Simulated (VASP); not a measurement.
# ScCl in VASP: single point with PBEsol+D3(BJ)

Aim: the single point of ScCl with PBEsol+D3(BJ).

Everything below comes from runs of VASP 6.6.1. Logs are shortened: lines on timing, memory, paths and dates and some standing lists are left out, and cuts for length are marked.

**1. The cell of the first run**

The cell holds a slab with vacuum, 8 atoms: a = 3.473 Å, b = 3.473 Å, c = 29.705 Å, α = 90.00°, β = 90.00°, γ = 120.00°.

**2. Single point, PBEsol+D3(BJ)**

Input file INCAR:

```
ALGO     = Normal         # electronic algorithm
EDIFF    = 1E-7           # SCF threshold, eV
ENCUT    = 520            # plane-wave cutoff, eV
GGA      = PS             # functional
ISIF     = 2              # what is computed and relaxed
ISMEAR   = -1             # smearing method
IVDW     = 12             # dispersion correction
LASPH    = True           # aspherical terms in the spheres
LCHARG   = False          # write CHGCAR
LREAL    = False          # projectors in reciprocal space
LWAVE    = False          # write WAVECAR
NBANDS   = 46             # bands
NELM     = 60             # most SCF steps
PREC     = Accurate       # precision mode
SIGMA    = 0.02           # smearing width, eV
```

Input file KPOINTS:

```
k-points
0
Gamma
  6 6 1
```

Input file POSCAR:

```
ScCl
1.0
    3.4729999998      0.0000000000      0.0000000000
   -1.7364999999      3.0077062272      0.0000000000
    0.0000000000      0.0000000000     29.7047453333
Cl Sc
4 4
Direct
    0.0000000000      0.0000000000      0.7381021102
    0.0000000000      0.0000000000      0.5483546208
    0.3333333333      0.6666666667      0.4516453792
    0.3333333333      0.6666666667      0.2618978898
    0.6666666667      0.3333333333      0.6851467175
    0.3333333333      0.6666666667      0.6008655980
    0.0000000000      0.0000000000      0.3991344020
    0.6666666667      0.3333333333      0.3148532825
```

Potentials or basis: VASP PAW PBE potentials, release 64 (Cl, Sc_sv).

The run is started by

```
cat potpaw_PBE.64/Cl/POTCAR potpaw_PBE.64/Sc_sv/POTCAR > POTCAR
mpirun -np 1 vasp_std > vasp.out
```

OUTCAR:

```text
EDIFF = 1E-7
   ENCUT = 520
   GGA = PS
   ISIF = 2
   ISMEAR = -1
   IVDW = 12
   LASPH = True
   LREAL = False
   NELM = 60
   PREC = Accurate
 IVDW          = 12

 ion  position               nearest neighbor table
   1  0.000  0.000  0.738-   5 2.55   5 2.55   5 2.55
   2  0.000  0.000  0.548-   6 2.54   6 2.54   6 2.54
   3  0.333  0.667  0.452-   7 2.54   7 2.54   7 2.54
   4  0.333  0.667  0.262-   8 2.55   8 2.55   8 2.55
   5  0.667  0.333  0.685-   1 2.55   1 2.55   1 2.55   6 3.21   6 3.21   6 3.21
   6  0.333  0.667  0.601-   2 2.54   2 2.54   2 2.54   5 3.21   5 3.21   5 3.21
   7  0.000  0.000  0.399-   3 2.54   3 2.54   3 2.54   8 3.21   8 3.21   8 3.21
   8  0.667  0.333  0.315-   4 2.55   4 2.55   4 2.55   7 3.21   7 3.21   7 3.21

  LATTYP: Found a hexagonal cell.
 ALAT       =     3.4729999998
 C/A-ratio  =     8.5530507731

  Lattice vectors:

 A1 = (   3.4729999998,   0.0000000000,   0.0000000000)
 A2 = (  -1.7364999999,   3.0077062272,   0.0000000000)
 A3 = (   0.0000000000,   0.0000000000,  29.7047453333)

Analysis of symmetry for initial positions (statically):
=====================================================================
 Subroutine PRICEL returns:
 Original cell was already a primitive cell.

 Routine SETGRP: Setting up the symmetry group for a
 hexagonal supercell.

 Subroutine GETGRP returns: Found 12 space group operations
 (whereof  6 operations were pure point group operations)
 out of a pool of 24 trial point group operations.

The static configuration has the point symmetry C_3v.
 The point group associated with its full space group is D_3d.

Analysis of symmetry for dynamics (positions and initial velocities):
=====================================================================
 Subroutine PRICEL returns:
 Original cell was already a primitive cell.

 Routine SETGRP: Setting up the symmetry group for a
 hexagonal supercell.

 Subroutine GETGRP returns: Found 12 space group operations
 (whereof  6 operations were pure point group operations)
 out of a pool of 24 trial point group operations.

The dynamic configuration has the point symmetry C_3v.
 The point group associated with its full space group is D_3d.

 Subroutine INISYM returns: Found 12 space group operations
 (whereof  6 operations are pure point group operations),
 and found     1 'primitive' translations

----------------------------------------------------------------------------------------

                                     Primitive cell

  volume of cell :     310.2888

  direct lattice vectors                    reciprocal lattice vectors
     3.473000000  0.000000000  0.000000000     0.287935502  0.166239640  0.000000000
    -1.736500000  3.007706227  0.000000000     0.000000000  0.332479280  0.000000000
     0.000000000  0.000000000 29.704745333     0.000000000  0.000000000  0.033664655

  length of vectors
     3.473000000  3.473000000 29.704745333     0.332479280  0.332479280  0.033664655

  position of ions in fractional coordinates (direct lattice)
     0.000000000  0.000000000  0.738102110
     0.000000000  0.000000000  0.548354621
     0.333333333  0.666666667  0.451645379
     0.333333333  0.666666667  0.261897890
     0.666666667  0.333333333  0.685146717
     0.333333333  0.666666667  0.600865598
     0.000000000  0.000000000  0.399134402
     0.666666667  0.333333333  0.314853283

  ion indices of the primitive-cell ions
   primitive index   ion index
                 1           1
                 2           2
                 3           3
                 4           4
                 5           5
                 6           6
                 7           7
                 8           8

----------------------------------------------------------------------------------------

 KPOINTS: k-points

Automatic generation of k-mesh.
 Grid dimensions read from file:
 generate k-points for:    6    6    1

 Generating k-lattice:

  Cartesian coordinates                     Fractional coordinates (reciprocal lattice)
     0.047989250  0.027706607  0.000000000     0.166666667  0.000000000  0.000000000
     0.000000000  0.055413213  0.000000000     0.000000000  0.166666667  0.000000000
     0.000000000  0.000000000  0.033664655     0.000000000  0.000000000  1.000000000

  Length of vectors
     0.055413213  0.055413213  0.033664655

  Shift w.r.t. Gamma in fractional coordinates (k-lattice)
     0.000000000  0.000000000  0.000000000

 Subroutine IBZKPT returns following result:
 ===========================================

 Found      7 irreducible k-points:

 Following reciprocal coordinates:
            Coordinates               Weight
  0.000000  0.000000  0.000000      1.000000
  0.166667 -0.000000  0.000000      6.000000
  0.333333  0.000000  0.000000      6.000000
  0.500000  0.000000  0.000000      3.000000
  0.166667  0.166667  0.000000      6.000000
  0.333333  0.166667  0.000000     12.000000
  0.333333  0.333333  0.000000      2.000000
   k-points           NKPTS =      7   k-points in BZ     NKDIM =      7   number of bands    NBANDS=     46
   number of dos      NEDOS =    301   number of ions     NIONS =      8
   total plane-waves  NPLWV = 175616
   dimension x,y,z NGX =    28 NGY =   28 NGZ =  224
   dimension x,y,z NGXF=    56 NGYF=   56 NGZF=  448
   ions per type =               4   4
   NGX,Y,Z   is equivalent  to a cutoff of  13.40, 13.40, 12.54 a.u.
   NGXF,Y,Z  is equivalent  to a cutoff of  26.81, 26.81, 25.07 a.u.
 SYSTEM =  unknown system
   PREC   = accura    normal or accurate (medium, high low for compatibility)
   ISTART =      0    job   : 0-new  1-cont  2-samecut
   ICHARG =      2    charge: 1-file 2-atom 10-const
   ISPIN  =      1    spin polarized calculation?
   LNONCOLLINEAR =      F non collinear calculations
   LSORBIT =      F    spin-orbit coupling
   LASPH  =      T    aspherical Exc in radial PAW
   ENCUT  =  520.0 eV  38.22 Ry    6.18 a.u.   6.46  6.46 55.23*2*pi/ulx,y,z
   NELM   =     60;   NELMIN=  2; NELMDL= -5     # of ELM steps
   EDIFF  = 0.1E-06   stopping-criterion for ELM
   LREAL  =      F    real-space projection
   EDIFFG = 0.1E-05   stopping-criterion for IOM
   NSW    =      0    number of steps for IOM
   IBRION =     -1    ionic relax: 0-MD 1-quasi-New 2-CG
   NFREE  =      0    steps in history (QN), initial steepest desc. (CG)
   ISIF   =      2    stress and relaxation
   ISYM   =      2    0-nonsym 1-usesym 2-fastsym
   POTIM  = 0.5000    time-step for ionic-motion
   TEBEG  =    0.0;   TEEND  =   0.0 temperature during run
   PSTRESS=    0.0 pullay stress
   NELECT =      72.0000    total number of electrons
   NUPDOWN=      -1.0000    fix difference up-down
   EMIN   =  10.00;   EMAX   =-10.00  energy-range for DOS
   EFERMI =   0.00;   METHOD = LEGACY
   ISMEAR =    -1;   SIGMA  =   0.02  broadening in eV -4-tet -1-fermi 0-gaus
   EFERMI_NEDOS =   21; number of points for ismear=-14 and -15
   IALGO  =     38    algorithm
   IMIX   =      4    mixing-type and parameters
     AMIX     =   0.40;   BMIX     =  1.00
     AMIX_MAG =   1.60;   BMIX_MAG =  1.00
  volume/ion in A,a.u.               =      38.79       261.74
  Fermi-wavevector in a.u.,A,eV,Ry     =   1.005998  1.901060 13.769523  1.012031
  Thomas-Fermi vector in A             =   2.138712
   LORBIT       =      0    0 simple, 1 ext, 2 COOP (PROOUT), +10 PAW based schemes
   GGA     = PS    functional components
   LHFCALC =     F    Hartree Fock is set to
   AEXX    =    0.0000 exact exchange contribution
   IVDW    =    12    specifies the selected vdW correction
   LEPSILON=     F    determine dielectric tensor
   LRPA    =     F    only Hartree local field effects (RPA)
 non-spin polarized calculation
  energy-cutoff  :      520.00
  volume of cell :      310.29
 maximum number of plane-waves:      8417
 NGX is ok and might be reduce to    28
   NGX = 13   NGY = 13   NGZ =111

 number of electron      72.0000005 magnetization

 Free energy of the ion-electron system (eV)
  ---------------------------------------------------
  ext. energy  EPLUGINS =         0.00000000
  ---------------------------------------------------
  free energy    TOTEN  =       -45.77216726 eV

  energy without entropy =      -45.73800447  energy(sigma->0) =      -45.75508587

 E-fermi :   0.5402     XC(G=0):  -5.8649

 val. band max:        0.5254051656   @ k =   0.3333   0.1667   0.0000
 cond. band min:       0.5502781080   @ k =   0.3333   0.1667   0.0000
 fundamental gap:      0.0248729424
 Fermi energy:         0.5401656123

 k-point     1 :       0.0000    0.0000    0.0000
  band No.  band energies     occupation
      1     -48.8684      2.00000
      2     -48.8684      2.00000
      3     -48.8306      2.00000
      4     -48.8306      2.00000
      5     -27.7091      2.00000
      6     -27.7089      2.00000
[... 38 lines left out ...]
     45       2.5699      0.00000
     46       2.5710      0.00000

 k-point     2 :       0.1667   -0.0000    0.0000
  band No.  band energies     occupation
      1     -48.8615      2.00000
      2     -48.8615      2.00000
      3     -48.8275      2.00000
      4     -48.8275      2.00000
      5     -27.6889      2.00000
      6     -27.6888      2.00000
[... 38 lines left out ...]
     45       2.7410      0.00000
     46       2.7804      0.00000

 k-point     3 :       0.3333    0.0000    0.0000
  band No.  band energies     occupation
      1     -48.8466      2.00000
      2     -48.8466      2.00000
      3     -48.8223      2.00000
      4     -48.8223      2.00000
      5     -27.6862      2.00000
      6     -27.6862      2.00000
[... 38 lines left out ...]
     45       3.2987      0.00000
     46       3.3286      0.00000

 k-point     4 :       0.5000    0.0000    0.0000
  band No.  band energies     occupation
      1     -48.8382      2.00000
      2     -48.8382      2.00000
      3     -48.8207      2.00000
      4     -48.8207      2.00000
      5     -27.7292      2.00000
      6     -27.7292      2.00000
[... 38 lines left out ...]
     45       3.7936      0.00000
     46       3.7937      0.00000

 k-point     5 :       0.1667    0.1667    0.0000
  band No.  band energies     occupation
      1     -48.8505      2.00000
      2     -48.8505      2.00000
      3     -48.8235      2.00000
      4     -48.8235      2.00000
      5     -27.6669      2.00000
      6     -27.6669      2.00000
[... 38 lines left out ...]
     45       2.8526      0.00000
     46       2.9945      0.00000

 k-point     6 :       0.3333    0.1667    0.0000
  band No.  band energies     occupation
      1     -48.8383      2.00000
      2     -48.8383      2.00000
      3     -48.8207      2.00000
      4     -48.8206      2.00000
      5     -27.7036      2.00000
      6     -27.7036      2.00000
[... 38 lines left out ...]
     45       3.3552      0.00000
     46       3.4616      0.00000

 k-point     7 :       0.3333    0.3333    0.0000
  band No.  band energies     occupation
      1     -48.8335      2.00000
      2     -48.8335      2.00000
      3     -48.8204      2.00000
      4     -48.8204      2.00000
      5     -27.6826      2.00000
      6     -27.6826      2.00000
[... 38 lines left out ...]
     45       3.4019      0.00000
     46       3.4114      0.00000

------------------------ aborting loop because EDIFF is reached ----------------------------------------

 Edisp (eV)   -1.93427

 E8    (eV) :    -1.2852

  FORCE on cell =-STRESS in cart. coord.  units (eV):
  Direction    XX          YY          ZZ          XY          YZ          ZX
  --------------------------------------------------------------------------------------
  -------------------------------------------------------------------------------------
  Total      -2.02248    -2.02248     0.03913     0.00000     0.00000    -0.00000
  in kB     -10.44306   -10.44306     0.20203     0.00000     0.00000    -0.00000
  external pressure =       -6.89 kB  Pullay stress =        0.00 kB

 VOLUME and BASIS-vectors are now :
 -----------------------------------------------------------------------------
  energy-cutoff  :      520.00
  volume of cell :      310.29
      direct lattice vectors                 reciprocal lattice vectors
     3.473000000  0.000000000  0.000000000     0.287935502  0.166239640  0.000000000
    -1.736500000  3.007706227  0.000000000     0.000000000  0.332479280  0.000000000
     0.000000000  0.000000000 29.704745333     0.000000000  0.000000000  0.033664655

 POSITION                                       TOTAL-FORCE (eV/Angst)
 -----------------------------------------------------------------------------------
      0.00000      0.00000     21.92514        -0.000000     -0.000000      0.039209
      0.00000      0.00000     16.28873         0.000000      0.000000     -0.046107
     -0.00000      2.00514     13.41601         0.000000      0.000000      0.046107
     -0.00000      2.00514      7.77961        -0.000000      0.000000     -0.039209
      1.73650      1.00257     20.35211         0.000000      0.000000     -0.043353
     -0.00000      2.00514     17.84856        -0.000000     -0.000000      0.032929
      0.00000      0.00000     11.85619         0.000000      0.000000     -0.032929
      1.73650      1.00257      9.35264         0.000000      0.000000      0.043353
 -----------------------------------------------------------------------------------
    total drift:                               -0.000000      0.000000     -0.000062

  FREE ENERGIE OF THE ION-ELECTRON SYSTEM (eV)
  ---------------------------------------------------
  free  energy   TOTEN  =       -47.7064381586 eV

  energy  without entropy=      -47.6722753659  energy(sigma->0) =      -47.68935676
```

It took 3 min on 1 thread of Intel Xeon Platinum 8488C (Sapphire Rapids), shared host; peak memory 0.44 GiB.

What came out:

| Item | Value |
| --- | --- |
| Free energy | -47.7064 eV |
| Largest force | 0.046 eV/Å |
| Band gap on the k mesh | zero (band 36 reaches 0.85 eV, above the bottom of band 37 at 0.38 eV) |
| Dispersion energy per atom | -0.242 eV |

Forces in eV/Å, atoms in the order of the input:
```
Cl   0.000  0.000  0.039
Cl   0.000  0.000 -0.046
Cl   0.000  0.000  0.046
Cl   0.000  0.000 -0.039
Sc   0.000  0.000 -0.043
Sc   0.000  0.000  0.033
Sc   0.000  0.000 -0.033
Sc   0.000  0.000  0.043
```

Caveat: the PAW data sets were made with another functional, which shifts forces and pressure a little.
